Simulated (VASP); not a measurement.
# CdBr2 (R-3m) in VASP: a series of runs, part 2 of 2

VASP 6.6.1. Earlier steps stand in the parts before.

## Step 3: Single point, r2SCAN

This run uses another cell than the first one, of 30.46 Å³/atom.

Contents of POSCAR:

```
CdBr2
1.0
    2.0077825354      1.1591937873      6.5428692261
   -2.0077825354      1.1591937873      6.5428692261
    0.0000000000     -2.3183875746      6.5428692261
Cd Br
1 2
Direct
    0.0000000000      0.0000000000      0.0000000000
    0.2538846937      0.2538846937      0.2538846937
    0.7461153063      0.7461153063      0.7461153063
```

Contents of INCAR.step1:

```
PREC = Accurate ; ENCUT = 520
ISMEAR = 0 ; SIGMA = 0.02
LREAL = F ; LASPH = T
NELM = 80 ; NBANDS = 20
GGA = PE ; ALGO = Normal
EDIFF = 1E-4 ; LWAVE = T
LCHARG = F
```

Contents of INCAR.step2:

```
PREC = Accurate ; ENCUT = 520
EDIFF = 1E-6 ; ISMEAR = 0
SIGMA = 0.02 ; LREAL = F
LASPH = T ; NELM = 80
ALGO = Normal ; ISIF = 2
LWAVE = F ; LCHARG = F
METAGGA = R2SCAN ; LMIXTAU = T
NBANDS = 20 ; ISTART = 1
```

Contents of KPOINTS:

```
regular mesh
0
Gamma
  6 6 6
```

Potentials or basis: VASP PAW PBE potentials, release 64 (Cd, Br).

Launch:

```sh
cat potpaw_PBE.64/Cd/POTCAR potpaw_PBE.64/Br/POTCAR > POTCAR
cp INCAR.step1 INCAR
mpirun -np 1 vasp_std > vasp.out
cp INCAR.step2 INCAR
mpirun -np 1 vasp_std > vasp.out
```

OUTCAR:

```text
PREC = Accurate
   ENCUT = 520
   EDIFF = 1E-6
   ISMEAR = 0
   LREAL = F
   LASPH = T
   NELM = 80
   ISIF = 2
   METAGGA = R2SCAN
   ISTART = 1

 ion  position               nearest neighbor table
   1  0.000  0.000  0.000-   3 2.79   3 2.79   2 2.79   2 2.79   3 2.79   2 2.79
   2  0.254  0.254  0.254-   1 2.79   1 2.79   1 2.79
   3  0.746  0.746  0.746-   1 2.79   1 2.79   1 2.79

  LATTYP: Found a trigonal (rhomboedric) cell.
 ALAT       =     6.9414738101
 COS(alpha) =     0.8326753361

  Lattice vectors:

 A1 = (   2.0077825354,   1.1591937873,   6.5428692261)
 A2 = (  -2.0077825354,   1.1591937873,   6.5428692261)
 A3 = (   0.0000000000,  -2.3183875746,   6.5428692261)

Analysis of symmetry for initial positions (statically):
=====================================================================
 Subroutine PRICEL returns:
 Original cell was already a primitive cell.

 Routine SETGRP: Setting up the symmetry group for a
[... 166 lines left out ...]
  ---------------------------------------------------
  free energy    TOTEN  =       -49.78618695 eV

  energy without entropy =      -49.78618695  energy(sigma->0) =      -49.78618695

 E-fermi :  -0.9273     XC(G=0):  -8.8712

 val. band max:       -1.0227481958   @ k =  -0.1667   0.1667   0.0000
 cond. band min:       2.4770494190   @ k =   0.0000   0.0000   0.0000
 fundamental gap:      3.4997976148
 Fermi energy:        -0.9272802769

 k-point     1 :       0.0000    0.0000    0.0000
  band No.  band energies     occupation
      1     -15.1462      2.00000
      2     -14.5961      2.00000
      3      -8.1186      2.00000
      4      -8.1186      2.00000
      5      -7.9672      2.00000
      6      -7.8179      2.00000
[... 541 lines left out ...]
     19       9.7397      0.00000
     20      10.8666      0.00000

 [... further k-points ...]

------------------------ aborting loop because EDIFF is reached ----------------------------------------

  FORCE on cell =-STRESS in cart. coord.  units (eV):
  Direction    XX          YY          ZZ          XY          YZ          ZX
  --------------------------------------------------------------------------------------
  -------------------------------------------------------------------------------------
  Total        0.1278492      0.1278492      0.1168132      0.0000000      0.0000000      0.0000000
  in kB        2.2419007      2.2419007      2.0483797      0.0000000      0.0000000      0.0000000
  external PRESSURE =       2.1773937 kB  Pullay stress =       0.0000000 kB

 VOLUME and BASIS-vectors are now :
 -----------------------------------------------------------------------------
  energy-cutoff  :      520.00
  volume of cell :       91.37
      direct lattice vectors                 reciprocal lattice vectors
     2.007782535  1.159193787  6.542869226     0.249030954  0.143778088  0.050946049
    -2.007782535  1.159193787  6.542869226    -0.249030954  0.143778088  0.050946049
     0.000000000 -2.318387575  6.542869226     0.000000000 -0.287556177  0.050946049

 POSITION                                       TOTAL-FORCE (eV/Angst)
 -----------------------------------------------------------------------------------
      0.00000      0.00000      0.00000         0.000000     -0.000000     -0.000000
      0.00000      0.00000      4.98340         0.000000      0.000000     -0.032920
      0.00000      0.00000     14.64520         0.000000     -0.000000      0.032920
 -----------------------------------------------------------------------------------
    total drift:                               -0.000000     -0.000000      0.000000

  FREE ENERGIE OF THE ION-ELECTRON SYSTEM (eV)
  ---------------------------------------------------
  free  energy   TOTEN  =       -49.7861869538 eV

  energy  without entropy=      -49.7861869538  energy(sigma->0) =      -49.78618695
```

OUTCAR.step1:

```text
PREC = Accurate
   ENCUT = 520
   ISMEAR = 0
   LREAL = F
[... 779 lines left out ...]
      0.00000      0.00000      0.00000         0.000000     -0.000000     -0.000000
      0.00000      0.00000      4.98340         0.000000     -0.000000     -0.140738
      0.00000      0.00000     14.64520         0.000000      0.000000      0.140738
 -----------------------------------------------------------------------------------
    total drift:                               -0.000000     -0.000000      0.000000

  FREE ENERGIE OF THE ION-ELECTRON SYSTEM (eV)
  ---------------------------------------------------
  free  energy   TOTEN  =        -6.6445062584 eV

  energy  without entropy=       -6.6445062584  energy(sigma->0) =       -6.64450626
```

Wall time 13 min (1 thread of AMD EPYC 7R13 (Zen 3), shared host); peak memory 0.41 GiB.

What came out:

* Free energy: -49.7862 eV
* Pressure: 0.2 GPa
* Largest force: 0.033 eV/Å
* Band gap on the k mesh: 3.50 eV (least direct gap 3.58 eV)

Forces on the atoms (eV/Å):
```
Cd   0.000  0.000  0.000
Br   0.000  0.000 -0.033
Br   0.000  0.000  0.033
```

Caveat: the PAW data sets were made with another functional, which shifts forces and pressure a little. r2SCAN opens gaps a little over a GGA but as a rule still falls short of measured ones.

## Step 4: Relaxation of cell and atoms, r2SCAN, target pressure 30 GPa, at which the enthalpy is minimised

This run uses another cell than the first one, of 20.51 Å³/atom.

Contents of POSCAR:

```
CdBr2
1.0
    1.7917047923      1.0344412441      5.5317130724
   -1.7917047923      1.0344412441      5.5317130724
    0.0000000000     -2.0688824883      5.5317130724
Cd Br
1 2
Direct
    0.0000000000      0.0000000000      0.0000000000
    0.2395934394      0.2395934394      0.2395934394
    0.7604065606      0.7604065606      0.7604065606
```

Contents of INCAR.step1:

```
  PREC = Accurate
  ENCUT = 600
  ISMEAR = 0
  SIGMA = 0.02
  LREAL = F
  LASPH = T
  NELM = 80
  GGA = PE
  ALGO = Normal
  EDIFF = 1E-4
  LWAVE = T
  LCHARG = F
```

Contents of INCAR.step2:

```
  PREC = Accurate
  ENCUT = 600
  EDIFF = 1E-6
  ISMEAR = 0
  SIGMA = 0.02
  LREAL = F
  LASPH = T
  NELM = 80
  ALGO = Normal
  ISIF = 3
  LWAVE = F
  LCHARG = F
  METAGGA = R2SCAN
  LMIXTAU = T
  IBRION = 2
  NSW = 70
  EDIFFG = -0.008
  PSTRESS = 300.0
  ISTART = 1
```

Contents of KPOINTS:

```
Automatic mesh
0
Gamma
  6 6 6
```

Launch:

```sh
cat potpaw_PBE.64/Cd/POTCAR potpaw_PBE.64/Br/POTCAR > POTCAR
cp INCAR.step1 INCAR
mpirun -np 1 vasp_std > vasp.out
cp INCAR.step2 INCAR
mpirun -np 1 vasp_std > vasp.out
```

Wall time 53 min (1 thread of AMD EPYC 7R13 (Zen 3), shared host); peak memory 0.36 GiB.

It converged, with:

```
Free energy                                                : -47.9513 eV
Relaxed volume                                             : 19.66 Å³/atom
Relaxed cell                                               : a = 5.943 Å, b = 5.943 Å, c = 5.943 Å, α = 34.16°, β = 34.16°, γ = 34.16°
Space group after relaxing (to 0.1 Å)                      : R-3m (No. 166)
Energy change on relaxing (the run minimises the enthalpy) : +130.7 meV/atom
Ionic steps                                                : 14
Pressure after relaxing                                    : 30.0 GPa
Band gap on the k mesh                                     : 2.88 eV (least direct gap 3.13 eV)
```

Stress tensor (GPa, compression positive):
```
29.94  0.00  0.00
 0.00 29.94  0.00
 0.00  0.00 30.03
```

Step by step:
| step | energy change (eV) | largest force (eV/Å) | pressure (GPa) | volume (Å³) |
| --- | --- | --- | --- | --- |
| 1 | 0.0000 | 0.7221 | 26.28 | 61.52 |
| 2 | 0.7563 | 0.7376 | 36.85 | 57.37 |
| 3 | 0.4102 | 0.7449 | 32.06 | 59.09 |
| 4 | 0.3958 | 0.1980 | 29.90 | 58.99 |
| 5 | 0.3916 | 0.0473 | 30.23 | 59.01 |
| 6 | 0.3497 | 0.0337 | 29.55 | 59.22 |
| 7 | 0.3181 | 0.0244 | 29.02 | 59.38 |
| 8 | 0.3497 | 0.0234 | 29.50 | 59.21 |
| 9 | 0.3711 | 0.0546 | 29.81 | 59.09 |
| 10 | 0.3750 | 0.0601 | 29.87 | 59.07 |
| 11 | 0.3815 | 0.0476 | 29.94 | 59.04 |
| 12 | 0.3981 | 0.0142 | 30.10 | 58.95 |
| 13 | 0.3913 | 0.0033 | 29.96 | 58.98 |
| 14 | 0.3922 | 0.0008 | 29.97 | 58.98 |

Final structure:
```yaml
crystal:
  lattice:
    - [1.74515, 1.00756, 5.59044]
    - [-1.74515, 1.00756, 5.59044]
    - [0.00000, -2.01512, 5.59044]
  atoms:
    - { symbol: Cd, position: [0.00000, 0.00000, 0.00000] }
    - { symbol: Br, position: [0.23585, 0.23585, 0.23585] }
    - { symbol: Br, position: [0.76415, 0.76415, 0.76415] }
```

Levels at points of the mesh, in eV from the valence-band top:
| k point | band 10 | band 11 | band 12 | band 13 | band 14 | band 15 | band 16 | band 17 |
| --- | --- | --- | --- | --- | --- | --- | --- | --- |
| (0.00, 0.00, 0.00) | -0.78 | -0.77 | -0.75 | -0.75 | 3.88 | 5.80 | 8.81 | 8.81 |
| (0.50, 0.00, 0.00) | -3.33 | -2.49 | -1.91 | -1.65 | 5.06 | 5.96 | 7.70 | 9.04 |
| (0.50, 0.50, 0.00) | -2.93 | -2.64 | -0.30 | -0.25 | 2.88 | 5.05 | 6.95 | 8.29 |
| (0.50, 0.50, 0.50) | -1.44 | -1.44 | -0.10 | -0.10 | 6.33 | 6.45 | 8.25 | 9.80 |

Caveat: the cell is relaxed towards a set pressure, so the run minimises the enthalpy, not the energy; the PAW data sets were made with another functional, which shifts forces and pressure a little. A k mesh can miss the band edges.

## Step 5: Summary

```tsv
task	cell	cutoff (eV)	gap on the mesh (eV)	pressure (GPa)	largest force (eV/Å)
single point	a = 6.450 Å, angles 35.4°, 3 atoms, atomic positions A	520	3.42	3.2	0.04
single point	a = 6.941 Å, angles 33.6°, 3 atoms, atomic positions B	520	3.50	0.2	0.03
relaxation of cell and atoms	relaxed to 30 GPa from a = 5.906 Å, angles 35.3°, 3 atoms, atomic positions C	600	2.88	30.0	-
```

Alike in all rows: level r2SCAN; potentials or basis VASP PAW PBE potentials, release 64 (Cd, Br); no spin polarisation; k mesh 6 × 6 × 6; smearing gaussian 0.02 eV.

Caveats: the PAW data sets were made with another functional, which shifts forces and pressure a little; the cell stands under pressure (at least some runs); the cell is relaxed towards a set pressure, so the run minimises the enthalpy, not the energy (at least some runs).

Absolute energies hang on the potentials; compare differences alone.
